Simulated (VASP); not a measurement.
**Lattice of ZrB2 across functionals and dispersion corrections**

Which functional gives the lattice of ZrB2 as experiment finds it, and is a dearer one worth its cost? The levels: PBE, LDA, r2SCAN and PBE + D3(BJ). LASPH is on for some levels and off for others; the table marks which. The start is a cell from a database of measured crystal structures.

Main program and level: VASP 6.6.1; PBE; plane waves and PAW (Zr_sv, B), in the first sound run; inputs show where later runs differ.

The database entry behind the starting cell differs from later determinations by our own check (rounded, c about 0.3 % short), so it need not match the best structure at ambient conditions.

## 1. The starting structure

Before any relaxation, the start is as follows. The structure is hexagonal, space group P6/mmm (No. 191). The conventional cell has a = 3.165 Å, b = 3.165 Å, c = 3.520 Å, α = 90.00°, β = 90.00°, γ = 120.00°. Nearest to Zr lie 12 B at 2.54 Å. Nearest to B lie 3 B at 1.83 Å and 6 Zr at 2.54 Å. Farther neighbours are not listed.

As a file:

```xyz
3
Lattice="3.1650 0.0000 0.0000 -1.5825 2.7410 0.0000 0.0000 0.0000 3.5200" Properties=species:S:1:pos:R:3 pbc="T T T"
Zr    0.0000    0.0000    0.0000
B     0.0000    1.8273    1.7600
B     1.5825    0.9137    1.7600
```

## 2. Relaxation with PBE

Properties are meant for the cell that this level of theory prefers, so cell and atoms are relaxed first (ISIF = 3) until forces and stress are small; EDIFFG sets the threshold. PBE, the usual starting point, adds the gradient of the density.

Contents of INCAR:

```
SYSTEM = ZrB2
PREC = Accurate
ENCUT = 520
EDIFF = 1E-06
NELM = 100
ISMEAR = -1
SIGMA = 0.05
LREAL = .FALSE.
ALGO = Normal
GGA = PE
NBANDS = 15
LORBIT = 11
LWAVE = .FALSE.
LCHARG = .FALSE.
KPAR = 2
IBRION = 2
NSW = 60
ISIF = 3
EDIFFG = -0.01
```

Contents of POSCAR:

```
ZrB2
1.0
    3.1650000000      0.0000000000      0.0000000000
   -1.5825000000      2.7409704030      0.0000000000
    0.0000000000      0.0000000000      3.5200000000
Zr B
1 2
Direct
    0.0000000000      0.0000000000      0.0000000000
    0.3333333333      0.6666666667      0.5000000000
    0.6666666667      0.3333333333      0.5000000000
```

Contents of KPOINTS:

```
Automatic mesh
0
Gamma
8 8 6
0 0 0
```

The projector-augmented-wave data sets are Zr_sv and B (PBE family, release 64).

Run with:

```bash
$ mpirun -np 2 vasp_std
```

Output:

```text
[banner, memory and clock lines left out]
running    2 mpi-ranks, on    1 nodes
 distrk:  each k-point on    1 cores,    2 groups
 distr:  one band on    1 cores,    1 groups

 POSCAR found type information on POSCAR ZrB
 POSCAR found :  2 types and       3 ions
 LDA part: xc-table for (Slater+PW92), standard interpolation
 POSCAR, INCAR and KPOINTS ok, starting setup
 FFT: planning ... GRIDC
 FFT: planning ... GRID_SOFT
 FFT: planning ... GRID
 WAVECAR not read
 entering main loop
       N       E                     dE             d eps       ncg     rms          rms(c)
DAV:   1     0.106062175017E+03    0.10606E+03   -0.97818E+03  1200   0.120E+03
DAV:   2    -0.234934121509E+02   -0.12956E+03   -0.12506E+03  1515   0.308E+02
DAV:   3    -0.275937985085E+02   -0.41004E+01   -0.40778E+01  1909   0.478E+01
DAV:   4    -0.276644320799E+02   -0.70634E-01   -0.70621E-01  1380   0.584E+00
DAV:   5    -0.276667302709E+02   -0.22982E-02   -0.22982E-02  1847   0.703E-01    0.219E+01
DAV:   6    -0.250159457046E+02    0.26508E+01   -0.62766E+00  1467   0.173E+01    0.884E+00
DAV:   7    -0.249761050330E+02    0.39841E-01   -0.68097E-01  1791   0.528E+00    0.323E+00
DAV:   8    -0.249783281978E+02   -0.22232E-02   -0.88202E-02  1441   0.254E+00    0.483E-01
DAV:   9    -0.249753681446E+02    0.29601E-02   -0.15886E-02  1540   0.969E-01    0.182E-01
DAV:  10    -0.249751911716E+02    0.17697E-03   -0.10464E-03  1426   0.310E-01    0.362E-02
DAV:  11    -0.249751995523E+02   -0.83808E-05   -0.51013E-05  1735   0.691E-02    0.107E-02
DAV:  12    -0.249751981790E+02    0.13733E-05   -0.18006E-06  1163   0.105E-02    0.407E-03
DAV:  13    -0.249751982105E+02   -0.31481E-07   -0.24764E-07   705   0.466E-03
   1 F= -.24975198E+02 E0= -.24974037E+02  d E =-.249752E+02
 curvature:   0.00 expect dE= 0.000E+00 dE for cont linesearch  0.000E+00
 trial: gam= 0.00000 g(F)=  0.277E-50 g(S)=  0.120E-01 ort = 0.000E+00 (trialstep = 0.100E+01)
 search vector abs. value=  0.120E-01
 bond charge predicted
       N       E                     dE             d eps       ncg     rms          rms(c)
DAV:   1    -0.250311161814E+02   -0.55918E-01   -0.18393E+00  1392   0.135E+01    0.303E+00
DAV:   2    -0.249792371849E+02    0.51879E-01   -0.15668E-01  1458   0.416E+00    0.785E-01
DAV:   3    -0.249726153374E+02    0.66218E-02   -0.37083E-02  1820   0.141E+00    0.289E-01
DAV:   4    -0.249735595922E+02   -0.94425E-03   -0.19170E-03  1855   0.290E-01    0.154E-01
DAV:   5    -0.249743108698E+02   -0.75128E-03   -0.16124E-03  1856   0.229E-01    0.915E-02
DAV:   6    -0.249743692454E+02   -0.58376E-04   -0.48537E-05  1803   0.589E-02    0.324E-02
DAV:   7    -0.249743753755E+02   -0.61301E-05   -0.10889E-05  1827   0.258E-02    0.112E-02
DAV:   8    -0.249743752129E+02    0.16264E-06   -0.52674E-07   764   0.833E-03
   2 F= -.24974375E+02 E0= -.24973236E+02  d E =0.822998E-03
[...]
3 F= -.24977969E+02 E0= -.24976820E+02  d E =-.277129E-02
 curvature:  -0.24 expect dE=-0.659E-04 dE for cont linesearch -0.101E-08
 trial: gam= 0.02377 g(F)=  0.161E-50 g(S)=  0.279E-03 ort =-0.716E-05 (trialstep = 0.893E+00)
 search vector abs. value=  0.285E-03
 bond charge predicted
       N       E                     dE             d eps       ncg     rms          rms(c)
DAV:   1    -0.249783505144E+02   -0.38186E-03   -0.17576E-02  1214   0.118E+00    0.936E-02
DAV:   2    -0.249781710387E+02    0.17948E-03   -0.35273E-04  1410   0.153E-01    0.503E-02
DAV:   3    -0.249781052134E+02    0.65825E-04   -0.15747E-04  1445   0.101E-01    0.159E-02
DAV:   4    -0.249781056663E+02   -0.45289E-06   -0.46733E-06  1356   0.180E-02
   4 F= -.24978106E+02 E0= -.24976975E+02  d E =-.136168E-03
 trial-energy change:   -0.000136  1 .order   -0.000133   -0.000249   -0.000018
 step:   0.9622(harm=  0.9622)  dis= 0.00000  next Energy=   -24.978104 (dE=-0.134E-03)
 reached required accuracy - stopping structural energy minimisation
```

The job ended after 31 s (2 MPI ranks of AMD EPYC 7R43, shared host; peak memory 0.23 GiB; 60 s of CPU time).

The logs omit lines about the potential files and the build; timing stands in the text.

Parts of OUTCAR (step 2):

```text
ion  position               nearest neighbor table
   1  0.000  0.000  0.000-   2 2.54   3 2.54   2 2.54   3 2.54   3 2.54   3 2.54   2 2.54   2 2.54
                             3 2.54   3 2.54   2 2.54   2 2.54
   2  0.333  0.667  0.500-   3 1.83   3 1.83   3 1.83   1 2.54   1 2.54   1 2.54   1 2.54   1 2.54
                             1 2.54
   3  0.667  0.333  0.500-   2 1.83   2 1.83   2 1.83   1 2.54   1 2.54   1 2.54   1 2.54   1 2.54
                             1 2.54

  LATTYP: Found a hexagonal cell.
 ALAT       =     3.1650000000
 C/A-ratio  =     1.1121642970

 Subroutine GETGRP returns: Found 24 space group operations
 (whereof 24 operations were pure point group operations)

The static configuration has the point symmetry D_6h.

 Found     40 irreducible k-points:

   k-points           NKPTS =     40   k-points in BZ     NKDIM =     40   number of bands    NBANDS=     15

   dimension x,y,z NGX =    24 NGY =   24 NGZ =   28
   dimension x,y,z NGXF=    48 NGYF=   48 NGZF=   56

   ENCUT  =  520.0 eV  38.22 Ry    6.18 a.u.   5.88  5.88  6.54*2*pi/ulx,y,z

   NELECT =      18.0000    total number of electrons

 k-points in reciprocal lattice and weights: Automatic mesh
   0.00000000  0.00000000  0.00000000       0.003
   0.12500000 -0.00000000  0.00000000       0.016
   0.25000000 -0.00000000  0.00000000       0.016
   0.37500000 -0.00000000  0.00000000       0.016
   0.50000000 -0.00000000  0.00000000       0.008
   0.12500000  0.12500000  0.00000000       0.016
   0.25000000  0.12500000  0.00000000       0.031
   0.37500000  0.12500000  0.00000000       0.031
   0.25000000  0.25000000  0.00000000       0.016
[...]
0.25000000  0.25000000  0.50000000       0.016
   0.37500000  0.25000000  0.50000000       0.016

 average (electrostatic) potential at core
       1 -72.8918       2 -22.0880       3 -22.0880

 E-fermi :  10.6148

 k-point     1 :       0.0000    0.0000    0.0000
  band No.  band energies     occupation
    ...
      5      -2.2321      2.00000
      6       7.8732      2.00000
      7       7.8732      2.00000
      8       7.9035      2.00000
      9       8.1163      2.00000
     10      13.8675      0.00000
     11      13.8675      0.00000
     12      14.6264      0.00000
     13      14.6264      0.00000
     14      15.3430      0.00000
    ...

 k-point     2 :       0.1250   -0.0000    0.0000
  band No.  band energies     occupation
    ...
      5      -1.9241      2.00000
      6       7.0238      2.00000
      7       7.8014      2.00000
      8       7.8694      2.00000
      9       8.1822      2.00000
     10      13.3189      0.00000
     11      13.6809      0.00000
     12      13.9063      0.00000
     13      14.2850      0.00000
     14      16.4049      0.00000
    ...

 k-point     3 :       0.2500   -0.0000    0.0000
  band No.  band energies     occupation
    ...
      5      -1.0703      2.00000
      6       5.3227      2.00000
      7       7.2072      2.00000
      8       7.7530      2.00000
      9       8.4828      2.00000
     10      12.6277      0.00000
     11      13.2735      0.00000
     12      13.9438      0.00000
     13      14.1051      0.00000
     14      16.7338      0.00000
    ...

  Total       -0.0045440     -0.0045440      0.0068398      0.0000000     -0.0000000      0.0000000
  in kB       -0.2358668     -0.2358668      0.3550368      0.0000000     -0.0000000      0.0000000
  external PRESSURE =      -0.0388989 kB  Pullay stress =       0.0000000 kB

  energy-cutoff  :      520.00
  volume of cell :       30.87
      direct lattice vectors                 reciprocal lattice vectors
     3.172123373 -0.000000000  0.000000000     0.315246251  0.182007508  0.000000000
    -1.586061687  2.747139425 -0.000000000     0.000000000  0.364015015  0.000000000
    -0.000000000 -0.000000000  3.542025827    -0.000000000  0.000000000  0.282324311

 POSITION                                       TOTAL-FORCE (eV/Angst)
 -----------------------------------------------------------------------------------
      0.00000     -0.00000      0.00000         0.000000      0.000000      0.000000
     -0.00000      1.83143      1.77101        -0.000000     -0.000000     -0.000000
      1.58606      0.91571      1.77101         0.000000      0.000000      0.000000
 -----------------------------------------------------------------------------------
    total drift:                               -0.000000      0.000000      0.000000

  FREE ENERGIE OF THE ION-ELECTRON SYSTEM (eV)
  ---------------------------------------------------
  free  energy   TOTEN  =       -24.9781056663 eV

  energy  without entropy=      -24.9758443704  energy(sigma->0) =      -24.97697502

 reached required accuracy - stopping structural energy minimisation

 total charge
# of ion       s       p       d       tot
------------------------------------------
    1        2.167   6.029   1.766   9.962
    2        0.664   1.237   0.000   1.901
    3        0.664   1.237   0.000   1.901
--------------------------------------------------
tot          3.495   8.503   1.766  13.764

[... 3 further parts left out ...]
```

The k-mesh is coarse for a metal. The run keeps the 24 symmetry operations of its start, so it cannot find a distortion of lower symmetry.

The steps of the relaxation:

| step | energy less that of the first step (eV) | largest force (eV/Å) | pressure (GPa) | volume (Å³) |
| --- | --- | --- | --- | --- |
| 1 | 0.0000 | 0.0000 | 2.56 | 30.54 |
| 2 | 0.0008 | 0.0000 | -2.96 | 31.26 |
| 3 | -0.0028 | 0.0000 | -0.08 | 30.87 |
| 4 | -0.0029 | 0.0000 | 0.00 | 30.87 |

| conventional cell, symmetrised | before | after | change |
| --- | --- | --- | --- |
| a (Å) | 3.165 | 3.172 | +0.2 % |
| b (Å) | 3.165 | 3.172 | +0.2 % |
| c (Å) | 3.520 | 3.542 | +0.6 % |
| volume (Å³/atom) | 10.18 | 10.29 | +1.1 % |

The relaxed structure:

```xyz
3
Lattice="3.1721 0.0000 0.0000 -1.5861 2.7471 0.0000 0.0000 0.0000 3.5420" Properties=species:S:1:pos:R:3 pbc="T T T"
Zr    0.0000    0.0000    0.0000
B     0.0000    1.8314    1.7710
B     1.5861    0.9157    1.7710
```

Numbers from this step:

```
electrons                       : 18
bands                           : 15
irreducible k-points            : 40
symmetry operations             : 24
free energy (TOTEN)             : -24.98 eV
energy at zero smearing         : -24.98 eV
Fermi energy                    : 10.61 eV
pressure                        : -0.003890 GPa
metallic                        : yes
SCF cycles over all ionic steps : 33
```

It ends with forces that vanish by symmetry and a pressure of 0.00 GPa. The volume lies +1.1 % from that of the database's start. The conventional cell has a = 3.172 and c = 3.542 Å.

(Continued in part 2 of 2.)

[Lines on the potential files, build, host, timing and source positions are cut from VASP's logs without a mark.]

[Logs are printed without paths, hosts, clocks, repeated set-up lines and the standing remarks that a program may print on its own settings, such as how far it seeks lower states.]

[Hosts, paths, dates, database ids (printed as entryN), source tags and the programs' standing remarks are cut or masked in the printed files.]

[A measured line is paired with the nearest computed mode of its activity, which favours agreement.]

[In band tables of VASP the shares of atoms and orbitals are scaled to a sum of 1 inside the atoms' spheres.]
